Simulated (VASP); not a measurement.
# LiNbO3 (P1) in VASP: notebook, part 2 of 2

VASP 6.6.1. Earlier steps stand in the parts before.

### 4 Single point, PBEsol (dynamics (nvt langevin) at 150 K, volume x 1.0, from the last frame before)

The input, INCAR:

```
PREC = Accurate
ENCUT = 520
EDIFF = 1E-7
ISMEAR = -1
SIGMA = 0.02
LREAL = Auto
LASPH = T
NELM = 80
ALGO = Normal
ISIF = 2
LWAVE = F
LCHARG = F
GGA = PS
NBANDS = 84
```

The input, KPOINTS:

```
Automatic mesh
0
Gamma
  2 2 2
  0.5 0.5 0.5
```

The input, POSCAR:

```
LiNbO3
1.0
    5.1345591914      0.0000000000      0.0000000000
    0.0000000000      2.9644391313     -4.6084346245
    0.0000000000      5.9288782627      4.6084346245
Li Nb O
4 4 12
Direct
   -0.0095912810      0.4377869693      0.3062785398
    0.4911917277      0.9519986190      0.7840574279
    0.0003817270      0.4403383964      0.8008004915
    0.4850535182      0.9426564160      0.3196281572
   -0.0167126323      0.0188373070      1.0112801586
    0.4899014514      0.5071769400      0.5094061134
   -0.0121289867      0.0056840877      0.5229167695
    0.4963247876      0.5163848003      1.0170862723
    0.8707062931      0.0525506562      0.2516779249
    0.3704029750      0.5375202522      0.7456501440
    0.2965785267      0.2302756761      0.4240638217
    0.8129835190      0.7257385118      0.9260909254
    0.8127733744      0.3509201826      0.5445857269
    0.3146885526      0.8495515607      0.0389659054
    0.6655716436      0.8588421521      0.5563613504
    0.1774598298      0.3554289895      0.0586750781
    0.1235225803      0.0524502260      0.7499002848
    0.6086982122      0.5470919144      0.2543183134
    0.1806862021      0.7345206017      0.4305933218
    0.6893127274      0.2359614953      0.9391384446
```

Potentials or basis: VASP PAW PBE potentials, release 64 (Li_sv, Nb_sv, O).

On the command line:

```console
> cat potpaw_PBE.64/Li_sv/POTCAR potpaw_PBE.64/Nb_sv/POTCAR potpaw_PBE.64/O/POTCAR > POTCAR
> mpirun -np 1 vasp_std > vasp.out
```

OUTCAR:

```text
PREC = Accurate
   ENCUT = 520
   EDIFF = 1E-7
   ISMEAR = -1
   LREAL = Auto
   LASPH = T
   NELM = 80
   ISIF = 2
   GGA = PS

 ion  position               nearest neighbor table
   1  0.990  0.438  0.306-  19 2.05  18 2.10  13 2.10  16 2.11  11 2.17   9 2.20
   2  0.491  0.952  0.784-  15 1.96  17 1.99  20 2.12  14 2.23
   3  0.000  0.440  0.801-  12 2.00  10 2.03  13 2.17  17 2.22  16 2.23  20 2.26
   4  0.485  0.943  0.320-  11 1.95  15 2.09   9 2.14  19 2.15  18 2.27
   5  0.983  0.019  0.011-   9 1.89  12 1.89  14 1.96  20 2.03  16 2.10  17 2.11
   6  0.490  0.507  0.509-  10 1.87  11 1.88  13 1.90  18 2.04  15 2.13  19 2.13
   7  0.988  0.006  0.523-  17 1.84  15 1.87  19 1.87  13 2.09   9 2.16  11 2.18
   8  0.496  0.516  0.017-  18 1.87  20 1.88  16 1.90  14 2.04  12 2.14  10 2.15
   9  0.871  0.053  0.252-   5 1.89   4 2.14   7 2.16   1 2.20
  10  0.370  0.538  0.746-   6 1.87   3 2.03   8 2.15
  11  0.297  0.230  0.424-   6 1.88   4 1.95   1 2.17   7 2.18
  12  0.813  0.726  0.926-   5 1.89   3 2.00   8 2.14
  13  0.813  0.351  0.545-   6 1.90   7 2.09   1 2.10   3 2.17
  14  0.315  0.850  0.039-   5 1.96   8 2.04   2 2.23
  15  0.666  0.859  0.556-   7 1.87   2 1.96   4 2.09   6 2.13
[... 215 lines left out ...]
  band No.  band energies     occupation
      1     -50.5250      2.00000
      2     -50.4713      2.00000
      3     -50.4547      2.00000
      4     -50.4532      2.00000
      5     -38.4180      2.00000
      6     -38.3525      2.00000
[... 321 lines left out ...]
     79       8.8455      0.00000
     80       9.0349      0.00000
 [bands above 80 left out]

------------------------ aborting loop because EDIFF is reached ----------------------------------------

  FORCE on cell =-STRESS in cart. coord.  units (eV):
  Direction    XX          YY          ZZ          XY          YZ          ZX
  --------------------------------------------------------------------------------------
  -------------------------------------------------------------------------------------
  Total        0.2810065      3.3376667      0.9958199      0.7100380      1.3026804      0.4662163
  in kB        2.1394717     25.4116673      7.5817768      5.4059471      9.9180908      3.5495853
  external PRESSURE =      11.7109719 kB  Pullay stress =       0.0000000 kB

 VOLUME and BASIS-vectors are now :
 -----------------------------------------------------------------------------
  energy-cutoff  :      520.00
  volume of cell :      210.44
      direct lattice vectors                 reciprocal lattice vectors
     5.134559191  0.000000000  0.000000000     0.194758686  0.000000000  0.000000000
     0.000000000  2.964439131 -4.608434625     0.000000000  0.112443980 -0.144662281
     0.000000000  5.928878263  4.608434625     0.000000000  0.112443980  0.072331141

 POSITION                                       TOTAL-FORCE (eV/Angst)
 -----------------------------------------------------------------------------------
      5.08531      3.11368     -0.60605         0.035051     -0.188776     -0.024083
      2.52205      7.47072     -0.77395        -0.113143      0.294085      0.315327
      0.00196      6.05321      1.66117         0.022437      0.032682     -0.190389
      2.49054      4.68948     -2.87118         0.075328     -0.365510     -0.361117
      5.04875      0.12272     -0.03483         0.830123      0.791839      1.554364
      2.51543      4.52370      0.01027        -0.247421      0.075125      0.798993
[... 12 lines left out ...]
      0.92774      4.73038     -1.40063         0.370808     -0.238793      0.341069
      3.53932      6.26753      3.24055         0.391308     -1.056962      0.142981
 -----------------------------------------------------------------------------------
    total drift:                                0.000972     -0.008045     -0.016448

  FREE ENERGIE OF THE ION-ELECTRON SYSTEM (eV)
  ---------------------------------------------------
  free  energy   TOTEN  =      -166.6024384227 eV

  energy  without entropy=     -166.6024384227  energy(sigma->0) =     -166.60243842
```

OSZICAR:

```text
N       E                     dE             d eps       ncg     rms          rms(c)
DAV:   1     0.159057825465E+04    0.15906E+04   -0.72600E+04   672   0.171E+03
DAV:   2    -0.310260464649E+02   -0.16216E+04   -0.15664E+04   824   0.613E+02
DAV:   3    -0.186431317830E+03   -0.15541E+03   -0.15416E+03   968   0.177E+02
DAV:   4    -0.199127050186E+03   -0.12696E+02   -0.12667E+02  1256   0.445E+01
DAV:   5    -0.199937108659E+03   -0.81006E+00   -0.80957E+00  1032   0.842E+00    0.379E+01
DAV:   6    -0.166779075987E+03    0.33158E+02   -0.16413E+02   928   0.553E+01    0.135E+01
DAV:   7    -0.166593219584E+03    0.18586E+00   -0.15720E+01  1000   0.167E+01    0.755E+00
DAV:   8    -0.166600707589E+03   -0.74880E-02   -0.19487E+00  1144   0.636E+00    0.252E+00
DAV:   9    -0.166604524019E+03   -0.38164E-02   -0.34614E-01   976   0.315E+00    0.140E+00
DAV:  10    -0.166601290435E+03    0.32336E-02   -0.64947E-02   968   0.151E+00    0.140E-01
DAV:  11    -0.166602259983E+03   -0.96955E-03   -0.73744E-03  1048   0.392E-01    0.104E-01
DAV:  12    -0.166602348023E+03   -0.88040E-04   -0.83060E-04  1056   0.131E-01    0.488E-02
DAV:  13    -0.166602421007E+03   -0.72984E-04   -0.12655E-04   904   0.547E-02    0.170E-02
DAV:  14    -0.166602437584E+03   -0.16577E-04   -0.35115E-05  1120   0.286E-02    0.102E-02
DAV:  15    -0.166602437826E+03   -0.24243E-06   -0.66448E-06  1056   0.116E-02    0.635E-03
DAV:  16    -0.166602438367E+03   -0.54070E-06   -0.11406E-06   816   0.545E-03    0.110E-03
DAV:  17    -0.166602438423E+03   -0.55521E-07   -0.14549E-07   392   0.225E-03
   1 F= -.16660244E+03 E0= -.16660244E+03  d E =-.587000E-11
```

stdout:

```text
POSCAR found type information on POSCAR LiNbO
 POSCAR found :  3 types and      20 ions
 scaLAPACK will be used
 -----------------------------------------------------------------------------
|                                                                             |
|                                                                             |
|     You enforced a specific xc type in the INCAR file but a different       |
|     I HOPE YOU KNOW WHAT YOU ARE DOING!                                     |
|                                                                             |
 -----------------------------------------------------------------------------

 LDA part: xc-table for (Slater+PW92), standard interpolation
 POSCAR, INCAR and KPOINTS ok, starting setup
 FFT: planning ... GRIDC
 FFT: planning ... GRID_SOFT
 FFT: planning ... GRID
 WAVECAR not read
 entering main loop
```

Run time: 83 s. Hardware: 1 thread of Intel Xeon Platinum 8559C (Emerald Rapids), shared host; peak memory 0.32 GiB.

What came out:

```yaml
Free_energy: -166.6024 eV
Largest_force: 1.932 eV/Å
Band_gap_on_the_k_mesh: 3.60 eV, direct
```

Forces in eV/Å, atoms in the order of the input:
```
Li   0.035 -0.189 -0.024
Li  -0.113  0.294  0.315
Li   0.022  0.033 -0.190
Li   0.075 -0.366 -0.361
Nb   0.830  0.792  1.554
Nb  -0.247  0.075  0.799
Nb   0.028 -0.918 -1.644
Nb  -1.046  0.418 -1.102
O    0.073 -0.567  0.010
O    0.072  0.154  0.066
O   -0.195  0.313  0.292
O   -0.526  0.089  0.070
O    0.030  0.471  0.218
O   -0.260  0.395 -0.039
O   -0.213 -0.030  0.187
O    0.126 -0.277 -0.164
O    0.064  0.520 -0.007
O    0.484  0.089 -0.465
O    0.371 -0.239  0.341
O    0.391 -1.057  0.143
```

Levels at points of the mesh, in eV from the valence-band top:
```csv
k point,band 65,band 66,band 67,band 68,band 69,band 70,band 71,band 72
"(0.25, 0.25, 0.25)",-0.37,-0.22,-0.14,0.00,3.60,3.83,3.94,4.11
```

Caveat: the k points lie up to 0.61 Å⁻¹ apart; the cutoff is under 1.25 times the usual one of these potentials, so pressure, stress and relaxed cells hold a basis-set (Pulay) error; the PAW data sets were made with another functional, which shifts forces and pressure a little. A k mesh can miss the band edges.
